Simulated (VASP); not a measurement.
# Na3Cd (Fm-3m) in VASP: notebook, part 2 of 2

VASP 6.6.1.

## (3) Single point, r2SCAN

POSCAR

```
Na3Cd
1.0
    0.0000000000      3.8762418400      3.8762418400
    3.8762418400      0.0000000000      3.8762418400
    3.8762418400      3.8762418400      0.0000000000
Na Cd
3 1
Direct
    0.2500000000      0.2500000000      0.2500000000
    0.7500000000      0.7500000000      0.7500000000
    0.5000000000      0.5000000000      0.5000000000
    0.0000000000      0.0000000000      0.0000000000
```

INCAR.step1

```
SYSTEM = Na3Cd
PREC = Accurate
ENCUT = 520
ISMEAR = 0
SIGMA = 0.2
LREAL = .FALSE.
LASPH = .TRUE.
NELM = 100
NBANDS = 24
GGA = PE
ALGO = Normal
EDIFF = 1E-4
LWAVE = .TRUE.
LCHARG = .FALSE.
```

INCAR.step2

```
SYSTEM = Na3Cd
PREC = Accurate
ENCUT = 520
EDIFF = 1E-7
ISMEAR = 0
SIGMA = 0.2
LREAL = .FALSE.
LASPH = .TRUE.
NELM = 100
ALGO = Normal
ISIF = 2
LWAVE = .FALSE.
LCHARG = .FALSE.
METAGGA = R2SCAN
LMIXTAU = .TRUE.
NBANDS = 24
ISTART = 1
```

KPOINTS

```
regular mesh
0
G
  3 3 3
  0 0 0
```

Potentials or basis: VASP PAW PBE potentials, release 64 (Na_pv, Cd).

Launch:

```console
> cat potpaw_PBE.64/Na_pv/POTCAR potpaw_PBE.64/Cd/POTCAR > POTCAR
> cp INCAR.step1 INCAR
> mpirun -np 1 vasp_std > vasp.out
> cp INCAR.step2 INCAR
> mpirun -np 1 vasp_std > vasp.out
```

OUTCAR:

```text
SYSTEM = Na3Cd
   PREC = Accurate
   ENCUT = 520
   EDIFF = 1E-7
   ISMEAR = 0
   LREAL = .FALSE.
   LASPH = .TRUE.
   NELM = 100
   ISIF = 2
   METAGGA = R2SCAN
   ISTART = 1

 ion  position               nearest neighbor table
   1  0.250  0.250  0.250-
   2  0.750  0.750  0.750-
   3  0.500  0.500  0.500-
   4  0.000  0.000  0.000-

  LATTYP: Found a face centered cubic cell.
 ALAT       =     7.7524836800

  Lattice vectors:

 A1 = (   0.0000000000,   3.8762418400,   3.8762418400)
 A2 = (   3.8762418400,   0.0000000000,   3.8762418400)
 A3 = (   3.8762418400,   3.8762418400,   0.0000000000)

Analysis of symmetry for initial positions (statically):
=====================================================================
 Subroutine PRICEL returns:
 Original cell was already a primitive cell.

 Routine SETGRP: Setting up the symmetry group for a
 face centered cubic supercell.

 Subroutine GETGRP returns: Found 48 space group operations
 (whereof 48 operations were pure point group operations)
 out of a pool of 48 trial point group operations.

The static configuration has the point symmetry O_h .

Analysis of symmetry for dynamics (positions and initial velocities):
=====================================================================
 Subroutine PRICEL returns:
 Original cell was already a primitive cell.

 Routine SETGRP: Setting up the symmetry group for a
 face centered cubic supercell.

 Subroutine GETGRP returns: Found 48 space group operations
 (whereof 48 operations were pure point group operations)
 out of a pool of 48 trial point group operations.

The dynamic configuration has the point symmetry O_h .

[... 94 lines left out ...]
   EMIN   =  10.00;   EMAX   =-10.00  energy-range for DOS
   EFERMI =   0.00;   METHOD = LEGACY
   ISMEAR =     0;   SIGMA  =   0.20  broadening in eV -4-tet -1-fermi 0-gaus
   EFERMI_NEDOS =   21; number of points for ismear=-14 and -15
   IALGO  =     38    algorithm
   IMIX   =      4    mixing-type and parameters
     AMIX     =   0.40;   BMIX     =  1.00
     AMIX_MAG =   1.60;   BMIX_MAG =  1.00
  volume/ion in A,a.u.               =      29.12       196.52
  Fermi-wavevector in a.u.,A,eV,Ry     =   1.075207  2.031846 15.729279  1.156069
  Thomas-Fermi vector in A             =   2.211057
   LORBIT       =      0    0 simple, 1 ext, 2 COOP (PROOUT), +10 PAW based schemes
   METAGGA = R2SCAN    functional components
   LHFCALC =     F    Hartree Fock is set to
   AEXX    =    0.0000 exact exchange contribution
   IVDW    =     0    specifies the selected vdW correction
   LEPSILON=     F    determine dielectric tensor
   LRPA    =     F    only Hartree local field effects (RPA)
 non-spin polarized calculation
 Gauss-broadening in eV      SIGMA  =   0.20
  energy-cutoff  :      520.00
  volume of cell :      116.48
 maximum number of plane-waves:      3150
 NGX is ok and might be reduce to    42
   NGX = 21   NGY = 21   NGZ = 21

 number of electron      33.0000033 magnetization

 Free energy of the ion-electron system (eV)
  ---------------------------------------------------
  ext. energy  EPLUGINS =         0.00000000
  ---------------------------------------------------
  free energy    TOTEN  =       -31.19340659 eV

  energy without entropy =      -31.15629344  energy(sigma->0) =      -31.17485002

 E-fermi :   1.3875     XC(G=0):  -8.2692

 val. band max:        0.3071133623   @ k =   0.3333   0.3333   0.0000
 cond. band min:       1.5042263670   @ k =   0.3333   0.3333   0.0000
 fundamental gap:      1.1971130047
 Fermi energy:         1.3874989702

 k-point     1 :       0.0000    0.0000    0.0000
  band No.  band energies     occupation
      1     -25.1158      2.00000
      2     -25.1154      2.00000
      3     -25.1154      2.00000
      4     -24.6834      2.00000
      5     -24.6829      2.00000
      6     -24.6829      2.00000
[... 97 lines left out ...]
     23       6.8400      0.00000
     24       7.7838      0.00000

------------------------ aborting loop because EDIFF is reached ----------------------------------------

  FORCE on cell =-STRESS in cart. coord.  units (eV):
  Direction    XX          YY          ZZ          XY          YZ          ZX
  --------------------------------------------------------------------------------------
  -------------------------------------------------------------------------------------
  Total       -0.0894402     -0.0894402     -0.0894402      0.0000000      0.0000000     -0.0000000
  in kB       -1.2302146     -1.2302146     -1.2302146      0.0000000      0.0000000     -0.0000000
  external PRESSURE =      -1.2302146 kB  Pullay stress =       0.0000000 kB

 VOLUME and BASIS-vectors are now :
 -----------------------------------------------------------------------------
  energy-cutoff  :      520.00
  volume of cell :      116.48
      direct lattice vectors                 reciprocal lattice vectors
     0.000000000  3.876241840  3.876241840    -0.128990920  0.128990920  0.128990920
     3.876241840  0.000000000  3.876241840     0.128990920 -0.128990920  0.128990920
     3.876241840  3.876241840  0.000000000     0.128990920  0.128990920 -0.128990920

 POSITION                                       TOTAL-FORCE (eV/Angst)
 -----------------------------------------------------------------------------------
      1.93812      1.93812      1.93812         0.000000      0.000000      0.000000
      5.81436      5.81436      5.81436        -0.000000     -0.000000     -0.000000
      3.87624      3.87624      3.87624         0.000000     -0.000000      0.000000
      0.00000      0.00000      0.00000         0.000000     -0.000000      0.000000
 -----------------------------------------------------------------------------------
    total drift:                               -0.000000     -0.000000      0.000000

  FREE ENERGIE OF THE ION-ELECTRON SYSTEM (eV)
  ---------------------------------------------------
  free  energy   TOTEN  =       -31.1934065861 eV

  energy  without entropy=      -31.1562934449  energy(sigma->0) =      -31.17485002
```

OSZICAR.step1:

```text
N       E                     dE             d eps       ncg     rms          rms(c)
DAV:   1     0.300592645142E+03    0.30059E+03   -0.16739E+04   192   0.144E+03
DAV:   2     0.102204527457E+02   -0.29037E+03   -0.28235E+03   192   0.416E+02
DAV:   3    -0.498420694186E+01   -0.15205E+02   -0.15082E+02   248   0.110E+02
DAV:   4    -0.520825611833E+01   -0.22405E+00   -0.22403E+00   192   0.141E+01
DAV:   5    -0.521293313283E+01   -0.46770E-02   -0.46770E-02   240   0.200E+00    0.138E+00
DAV:   6    -0.515927215307E+01    0.53661E-01   -0.17369E-01   224   0.290E+00    0.785E-01
DAV:   7    -0.515665798308E+01    0.26142E-02   -0.90427E-03   240   0.693E-01    0.540E-01
DAV:   8    -0.515606819944E+01    0.58978E-03   -0.29099E-03   224   0.508E-01    0.680E-02
DAV:   9    -0.515610577215E+01   -0.37573E-04   -0.14797E-04   160   0.102E-01
   1 F= -.51561058E+01 E0= -.51374205E+01  d E =-.373705E-01
```

Run time: 2.3 min. Hardware: 1 thread of Intel Xeon 8259CL, shared host; peak memory 0.28 GiB.

What came out:

```yaml
Free_energy: -31.1934 eV
Pressure: -0.1 GPa
Band_gap_on_the_k_mesh: zero (an odd number of electrons rules out a gap without spin polarisation)
```

Caveat: the k points lie up to 0.47 Å⁻¹ apart, too coarse for converged energies and pressures of a metal; the PAW data sets were made with another functional, which shifts forces and pressure a little.

## (4) Single point, r2SCAN

POSCAR is that of step 3.

INCAR.step1

```
SYSTEM = Na3Cd
  ALGO = Normal
  EDIFF = 1E-4
  ENCUT = 520
  GGA = PE
  ISMEAR = 0
  LASPH = .TRUE.
  LCHARG = .FALSE.
  LREAL = .FALSE.
  LWAVE = .TRUE.
  NBANDS = 24
  NELM = 60
  PREC = Accurate
  SIGMA = 0.1
```

INCAR.step2

```
SYSTEM = Na3Cd
  ALGO = Normal
  EDIFF = 1E-6
  ENCUT = 520
  ISIF = 2
  ISMEAR = 0
  ISTART = 1
  LASPH = .TRUE.
  LCHARG = .FALSE.
  LMIXTAU = .TRUE.
  LREAL = .FALSE.
  LWAVE = .FALSE.
  METAGGA = R2SCAN
  NBANDS = 24
  NELM = 60
  PREC = Accurate
  SIGMA = 0.1
```

KPOINTS

```
k-points
0
G
  3 3 3
  0 0 0
```

Launch:

```console
> cat potpaw_PBE.64/Na_pv/POTCAR potpaw_PBE.64/Cd/POTCAR > POTCAR
> cp INCAR.step1 INCAR
> mpirun -np 1 vasp_std > vasp.out
> cp INCAR.step2 INCAR
> mpirun -np 1 vasp_std > vasp.out
```

Run time: 91 s. Hardware: 1 thread of Intel Xeon 8259CL, shared host; peak memory 0.28 GiB.

It converged, with:

```yaml
Free_energy: -31.1752 eV
Pressure: -0.1 GPa
Band_gap_on_the_k_mesh: zero (an odd number of electrons rules out a gap without spin polarisation)
```

Levels at points of the mesh, in eV from the Fermi level:
```tsv
k point	band 12	band 13	band 14	band 15	band 16	band 17	band 18	band 19	band 20	band 21
(0.00, 0.00, 0.00)	-9.38	-9.36	-9.36	-5.68	1.60	1.60	1.60	2.60	3.40	3.40
```

Caveat: the k points lie up to 0.47 Å⁻¹ apart, too coarse for converged energies and pressures of a metal; the PAW data sets were made with another functional, which shifts forces and pressure a little.

## (5) Single point, r2SCAN

POSCAR is that of step 4.

INCAR.step1

```
SYSTEM = Na3Cd
PREC = Accurate
ENCUT = 520
ISMEAR = 0
SIGMA = 0.05
LREAL = .FALSE.
LASPH = .TRUE.
NELM = 60
NBANDS = 24
GGA = PE
ALGO = Normal
EDIFF = 1E-4
LWAVE = .TRUE.
LCHARG = .FALSE.
```

INCAR.step2

```
SYSTEM = Na3Cd
PREC = Accurate
ENCUT = 520
EDIFF = 1E-6
ISMEAR = 0
SIGMA = 0.05
LREAL = .FALSE.
LASPH = .TRUE.
NELM = 60
ALGO = Normal
ISIF = 2
LWAVE = .FALSE.
LCHARG = .TRUE.
METAGGA = R2SCAN
LMIXTAU = .TRUE.
LELF = .TRUE.
LVHAR = .TRUE.
NBANDS = 24
ISTART = 1
```

KPOINTS

```
regular mesh
0
G
  3 3 3
  0 0 0
```

Launch:

```console
> cat potpaw_PBE.64/Na_pv/POTCAR potpaw_PBE.64/Cd/POTCAR > POTCAR
> cp INCAR.step1 INCAR
> mpirun -np 1 vasp_std > vasp.out
> cp INCAR.step2 INCAR
> mpirun -np 1 vasp_std > vasp.out
```

Wall time 85 s (1 thread of Intel Xeon 8259CL, shared host); peak memory 0.28 GiB.

Results (log left out):

| Quantity | Value |
| --- | --- |
| Free energy | -31.1662 eV |
| Pressure | -0.1 GPa |
| Band gap on the k mesh | zero (an odd number of electrons rules out a gap without spin polarisation) |

Levels at points of the mesh, in eV from the Fermi level:
```
           k point  band 12  band 13  band 14  band 15  band 16  band 17  band 18  band 19  band 20  band 21
(0.00, 0.00, 0.00)    -9.41    -9.39    -9.39    -5.71     1.57     1.57     1.57     2.57     3.37     3.37
```

Caveat: the k points lie up to 0.47 Å⁻¹ apart, too coarse for converged energies and pressures of a metal; the PAW data sets were made with another functional, which shifts forces and pressure a little.

## (6) Summary

```csv
smearing,gap on the mesh (eV),pressure (GPa)
gaussian 0.3 eV,none,-0.1
gaussian 0.2 eV,none,-0.1
gaussian 0.1 eV,none,-0.1
gaussian 0.05 eV,none,-0.1
```

Alike in all rows: task single point; level r2SCAN; potentials or basis VASP PAW PBE potentials, release 64 (Na_pv, Cd); no spin polarisation; cell as given; k mesh 3 × 3 × 3; cutoff (eV) 520.

Caveats: all runs use coarse meshes; the PAW data sets were made with another functional, which shifts forces and pressure a little; so wide a smearing shifts energies and pressures (at least some runs).

Absolute energies hang on the potentials; compare differences alone.
